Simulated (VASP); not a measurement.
# BN (Qingsongite) (F-43m) in VASP: single point with LDA

Aim: the single point of BN (Qingsongite) with LDA.

All numbers are computed with VASP 6.6.1; they aren't measurements. Logs are shortened: lines on timing, memory, paths and dates and some standing lists are left out, and cuts for length are marked.

## Step 1: The cell of the first run

Symmetry: F-43m, No. 216, cubic system. Conventional cell: a = 3.615 Å, b = 3.615 Å, c = 3.615 Å, α = 90.00°, β = 90.00°, γ = 90.00°. B (site symmetry -43m) has 4 N at 1.57 Å within 2.1 Å. N (site symmetry -43m) has 4 B at 1.57 Å within 2.1 Å.

## Step 2: Single point, LDA

The input, INCAR:

```
PREC = Accurate
ENCUT = 520
EDIFF = 1E-6
ISMEAR = 0
SIGMA = 0.01
LREAL = F
LASPH = T
NELM = 100
ALGO = Normal
ISIF = 2
LWAVE = F
LCHARG = F
GGA = CA
NBANDS = 11
LUSENCCL = F
```

The input, KPOINTS:

```
Automatic mesh
0
Gamma
  5 5 5
```

The input, POSCAR:

```
BN
1.0
    0.0000000000      1.8075000000      1.8075000000
    1.8075000000      0.0000000000      1.8075000000
    1.8075000000      1.8075000000      0.0000000000
B N
1 1
Direct
    0.0000000000      0.0000000000      0.0000000000
    0.7500000000      0.7500000000      0.7500000000
```

Potentials or basis: VASP PAW LDA potentials, release 64 (B, N).

Run with:

```bash
$ cat potpaw_LDA.64/B/POTCAR potpaw_LDA.64/N/POTCAR > POTCAR
$ mpirun -np 1 vasp_std > vasp.out
```

OUTCAR:

```text
PREC = Accurate
   ENCUT = 520
   EDIFF = 1E-6
   ISMEAR = 0
   LREAL = F
   LASPH = T
   NELM = 100
   ISIF = 2
   GGA = CA

 ion  position               nearest neighbor table
   1  0.000  0.000  0.000-   2 1.57   2 1.57   2 1.57   2 1.57
   2  0.750  0.750  0.750-   1 1.57   1 1.57   1 1.57   1 1.57

  LATTYP: Found a face centered cubic cell.
 ALAT       =     3.6150000000

  Lattice vectors:

 A1 = (   0.0000000000,   1.8075000000,   1.8075000000)
 A2 = (   1.8075000000,   0.0000000000,   1.8075000000)
 A3 = (   1.8075000000,   1.8075000000,   0.0000000000)

Analysis of symmetry for initial positions (statically):
=====================================================================
 Subroutine PRICEL returns:
 Original cell was already a primitive cell.

 Routine SETGRP: Setting up the symmetry group for a
 face centered cubic supercell.

 Subroutine GETGRP returns: Found 24 space group operations
 (whereof 24 operations were pure point group operations)
 out of a pool of 48 trial point group operations.

The static configuration has the point symmetry T_d .

Analysis of symmetry for dynamics (positions and initial velocities):
=====================================================================
 Subroutine PRICEL returns:
 Original cell was already a primitive cell.

 Routine SETGRP: Setting up the symmetry group for a
 face centered cubic supercell.

 Subroutine GETGRP returns: Found 24 space group operations
 (whereof 24 operations were pure point group operations)
 out of a pool of 48 trial point group operations.

The dynamic configuration has the point symmetry T_d .

 Subroutine INISYM returns: Found 24 space group operations
 (whereof 24 operations are pure point group operations),
 and found     1 'primitive' translations

----------------------------------------------------------------------------------------

                                     Primitive cell

  volume of cell :      11.8104

  direct lattice vectors                    reciprocal lattice vectors
     0.000000000  1.807500000  1.807500000    -0.276625173  0.276625173  0.276625173
     1.807500000  0.000000000  1.807500000     0.276625173 -0.276625173  0.276625173
     1.807500000  1.807500000  0.000000000     0.276625173  0.276625173 -0.276625173

  length of vectors
     2.556191014  2.556191014  2.556191014     0.479128854  0.479128854  0.479128854

  position of ions in fractional coordinates (direct lattice)
     0.000000000  0.000000000  0.000000000
     0.750000000  0.750000000  0.750000000

  ion indices of the primitive-cell ions
   primitive index   ion index
                 1           1
                 2           2

----------------------------------------------------------------------------------------

 KPOINTS: Automatic mesh

Automatic generation of k-mesh.
 Grid dimensions read from file:
 generate k-points for:    5    5    5

 Generating k-lattice:

  Cartesian coordinates                     Fractional coordinates (reciprocal lattice)
    -0.055325035  0.055325035  0.055325035     0.200000000  0.000000000  0.000000000
     0.055325035 -0.055325035  0.055325035     0.000000000  0.200000000  0.000000000
     0.055325035  0.055325035 -0.055325035     0.000000000  0.000000000  0.200000000

  Length of vectors
     0.095825771  0.095825771  0.095825771

  Shift w.r.t. Gamma in fractional coordinates (k-lattice)
     0.000000000  0.000000000  0.000000000

 Subroutine IBZKPT returns following result:
 ===========================================

 Found     10 irreducible k-points:

 Following reciprocal coordinates:
            Coordinates               Weight
  0.000000  0.000000  0.000000      1.000000
  0.200000  0.000000  0.000000      8.000000
  0.400000  0.000000  0.000000      8.000000
  0.200000  0.200000  0.000000      6.000000
  0.400000  0.200000  0.000000     24.000000
 -0.400000  0.200000  0.000000     24.000000
 -0.200000  0.200000  0.000000     12.000000
  0.400000  0.400000  0.000000      6.000000
 -0.400000  0.400000  0.000000     12.000000
 -0.400000  0.400000  0.200000     24.000000
   k-points           NKPTS =     10   k-points in BZ     NKDIM =     10   number of bands    NBANDS=     11
   number of dos      NEDOS =    301   number of ions     NIONS =      2
   total plane-waves  NPLWV =   8000
   dimension x,y,z NGX =    20 NGY =   20 NGZ =   20
   dimension x,y,z NGXF=    40 NGYF=   40 NGZF=   40
   ions per type =               1   1
   NGX,Y,Z   is equivalent  to a cutoff of  13.01, 13.01, 13.01 a.u.
   NGXF,Y,Z  is equivalent  to a cutoff of  26.01, 26.01, 26.01 a.u.
 SYSTEM =  unknown system
   PREC   = accura    normal or accurate (medium, high low for compatibility)
   ISTART =      0    job   : 0-new  1-cont  2-samecut
   ICHARG =      2    charge: 1-file 2-atom 10-const
   ISPIN  =      1    spin polarized calculation?
   LNONCOLLINEAR =      F non collinear calculations
   LSORBIT =      F    spin-orbit coupling
   LASPH  =      T    aspherical Exc in radial PAW
   ENCUT  =  520.0 eV  38.22 Ry    6.18 a.u.   4.75  4.75  4.75*2*pi/ulx,y,z
   NELM   =    100;   NELMIN=  2; NELMDL= -5     # of ELM steps
   EDIFF  = 0.1E-05   stopping-criterion for ELM
   LREAL  =      F    real-space projection
   EDIFFG = 0.1E-04   stopping-criterion for IOM
   NSW    =      0    number of steps for IOM
   IBRION =     -1    ionic relax: 0-MD 1-quasi-New 2-CG
   NFREE  =      0    steps in history (QN), initial steepest desc. (CG)
   ISIF   =      2    stress and relaxation
   ISYM   =      2    0-nonsym 1-usesym 2-fastsym
   POTIM  = 0.5000    time-step for ionic-motion
   TEBEG  =    0.0;   TEEND  =   0.0 temperature during run
   PSTRESS=    0.0 pullay stress
   NELECT =       8.0000    total number of electrons
   NUPDOWN=      -1.0000    fix difference up-down
   EMIN   =  10.00;   EMAX   =-10.00  energy-range for DOS
   EFERMI =   0.00;   METHOD = LEGACY
   ISMEAR =     0;   SIGMA  =   0.01  broadening in eV -4-tet -1-fermi 0-gaus
   EFERMI_NEDOS =   21; number of points for ismear=-14 and -15
   IALGO  =     38    algorithm
   IMIX   =      4    mixing-type and parameters
     AMIX     =   0.40;   BMIX     =  1.00
     AMIX_MAG =   1.60;   BMIX_MAG =  1.00
  volume/ion in A,a.u.               =       5.91        39.85
  Fermi-wavevector in a.u.,A,eV,Ry     =   1.437749  2.716952 28.124920  2.067123
  Thomas-Fermi vector in A             =   2.556793
   LORBIT       =      0    0 simple, 1 ext, 2 COOP (PROOUT), +10 PAW based schemes
   GGA     = CA    functional components
   LHFCALC =     F    Hartree Fock is set to
   AEXX    =    0.0000 exact exchange contribution
   IVDW    =     0    specifies the selected vdW correction
   LEPSILON=     F    determine dielectric tensor
   LRPA    =     F    only Hartree local field effects (RPA)
 non-spin polarized calculation
 Gauss-broadening in eV      SIGMA  =   0.01
  energy-cutoff  :      520.00
  volume of cell :       11.81
 maximum number of plane-waves:       331
   NGX =  9   NGY =  9   NGZ =  9

 number of electron       8.0000000 magnetization

 Free energy of the ion-electron system (eV)
  ---------------------------------------------------
  ext. energy  EPLUGINS =         0.00000000
  ---------------------------------------------------
  free energy    TOTEN  =       -19.38796838 eV

  energy without entropy =      -19.38796838  energy(sigma->0) =      -19.38796838

 E-fermi :   7.4730     XC(G=0): -13.1032

 val. band max:        7.3985736759   @ k =   0.0000   0.0000   0.0000
 cond. band min:      12.2227093683   @ k =   0.4000   0.4000   0.0000
 fundamental gap:      4.8241356924
 Fermi energy:         7.4730062358

 k-point     1 :       0.0000    0.0000    0.0000
  band No.  band energies     occupation
      1     -12.6753      2.00000
      2       7.3986      2.00000
      3       7.3986      2.00000
      4       7.3986      2.00000
      5      16.0741      0.00000
      6      16.0741      0.00000
      7      16.0741      0.00000
      8      17.8352      0.00000
      9      31.8790      0.00000
     10      35.1781      0.00000
     11      35.1781      0.00000

 k-point     2 :       0.2000    0.0000    0.0000
  band No.  band energies     occupation
      1     -11.7122      2.00000
      2       3.4318      2.00000
      3       6.5676      2.00000
      4       6.5676      2.00000
      5      16.8163      0.00000
      6      17.2528      0.00000
      7      17.2528      0.00000
      8      20.1541      0.00000
      9      30.7707      0.00000
     10      30.9602      0.00000
     11      30.9602      0.00000

 k-point     3 :       0.4000    0.0000    0.0000
  band No.  band energies     occupation
      1      -9.2020      2.00000
      2      -2.0940      2.00000
      3       5.5889      2.00000
      4       5.5889      2.00000
      5      17.5009      0.00000
      6      17.9619      0.00000
      7      17.9619      0.00000
      8      22.1814      0.00000
      9      30.3319      0.00000
     10      32.8288      0.00000
     11      32.8288      0.00000

 k-point     4 :       0.2000    0.2000    0.0000
  band No.  band energies     occupation
      1     -11.3946      2.00000
      2       4.6588      2.00000
      3       5.1123      2.00000
      4       5.1123      2.00000
      5      14.6758      0.00000
      6      19.3710      0.00000
      7      19.3849      0.00000
      8      19.3849      0.00000
      9      25.6871      0.00000
     10      33.8752      0.00000
     11      37.0015      0.00000

 k-point     5 :       0.4000    0.2000    0.0000
  band No.  band energies     occupation
      1      -9.3575      2.00000
      2       0.0340      2.00000
      3       3.9216      2.00000
      4       4.1314      2.00000
      5      15.1333      0.00000
      6      19.9572      0.00000
      7      20.5935      0.00000
      8      20.8122      0.00000
      9      27.0409      0.00000
     10      33.6243      0.00000
     11      36.3618      0.00000

 k-point     6 :      -0.4000    0.2000    0.0000
  band No.  band energies     occupation
      1      -7.8748      2.00000
      2      -2.3283      2.00000
      3       2.5404      2.00000
      4       4.6088      2.00000
      5      16.2184      0.00000
      6      20.0294      0.00000
      7      20.2188      0.00000
      8      22.9575      0.00000
      9      27.4038      0.00000
     10      32.2294      0.00000
     11      33.8075      0.00000

 k-point     7 :      -0.2000    0.2000    0.0000
  band No.  band energies     occupation
      1     -10.1954      2.00000
      2       1.2665      2.00000
      3       3.1193      2.00000
      4       6.0948      2.00000
      5      17.8521      0.00000
      6      18.2189      0.00000
      7      18.7617      0.00000
      8      21.0625      0.00000
      9      28.5666      0.00000
     10      29.3777      0.00000
     11      33.9510      0.00000

 k-point     8 :       0.4000    0.4000    0.0000
  band No.  band energies     occupation
      1      -8.0872      2.00000
      2      -0.1821      2.00000
      3       2.7884      2.00000
      4       2.7884      2.00000
      5      12.2227      0.00000
      6      16.9008      0.00000
      7      24.1483      0.00000
      8      24.1483      0.00000
      9      27.3046      0.00000
     10      34.4461      0.00000
     11      41.8042      0.00000

 k-point     9 :      -0.4000    0.4000    0.0000
  band No.  band energies     occupation
      1      -6.8798      2.00000
      2      -0.9525      2.00000
      3       0.2844      2.00000
      4       3.0090      2.00000
      5      13.6047      0.00000
      6      18.9450      0.00000
      7      23.6983      0.00000
      8      24.2865      0.00000
      9      26.5132      0.00000
     10      33.6793      0.00000
     11      35.8550      0.00000

 k-point    10 :      -0.4000    0.4000    0.2000
  band No.  band energies     occupation
      1      -7.4066      2.00000
      2      -0.6787      2.00000
      3       1.0151      2.00000
      4       2.4728      2.00000
      5      16.3385      0.00000
      6      19.5042      0.00000
      7      21.0347      0.00000
      8      24.0339      0.00000
      9      25.9298      0.00000
     10      32.6717      0.00000
     11      35.9944      0.00000

------------------------ aborting loop because EDIFF is reached ----------------------------------------

  FORCE on cell =-STRESS in cart. coord.  units (eV):
  Direction    XX          YY          ZZ          XY          YZ          ZX
  --------------------------------------------------------------------------------------
  -------------------------------------------------------------------------------------
  Total       -0.7305123     -0.7305123     -0.7305123     -0.0000000     -0.0000000      0.0000000
  in kB      -99.0998965    -99.0998965    -99.0998965     -0.0000000     -0.0000000      0.0000000
  external PRESSURE =     -99.0998965 kB  Pullay stress =       0.0000000 kB

 VOLUME and BASIS-vectors are now :
 -----------------------------------------------------------------------------
  energy-cutoff  :      520.00
  volume of cell :       11.81
      direct lattice vectors                 reciprocal lattice vectors
     0.000000000  1.807500000  1.807500000    -0.276625173  0.276625173  0.276625173
     1.807500000  0.000000000  1.807500000     0.276625173 -0.276625173  0.276625173
     1.807500000  1.807500000  0.000000000     0.276625173  0.276625173 -0.276625173

 POSITION                                       TOTAL-FORCE (eV/Angst)
 -----------------------------------------------------------------------------------
      0.00000      0.00000      0.00000        -0.000000     -0.000000     -0.000000
      2.71125      2.71125      2.71125         0.000000      0.000000      0.000000
 -----------------------------------------------------------------------------------
    total drift:                                0.000000      0.000000      0.000000

  FREE ENERGIE OF THE ION-ELECTRON SYSTEM (eV)
  ---------------------------------------------------
  free  energy   TOTEN  =       -19.3879683803 eV

  energy  without entropy=      -19.3879683803  energy(sigma->0) =      -19.38796838
```

Run time: 11 s. Hardware: 1 × NVIDIA H100 80GB with 1 thread of AMD EPYC 7R13 (Zen 3), shared host; peak memory 1.2 GiB.

What came out:

```
Free energy            : -19.3880 eV
Pressure               : -9.9 GPa
Band gap on the k mesh : 4.82 eV, indirect (least direct gap 8.68 eV)
```

Caveat: the k points lie up to 0.60 Å⁻¹ apart.
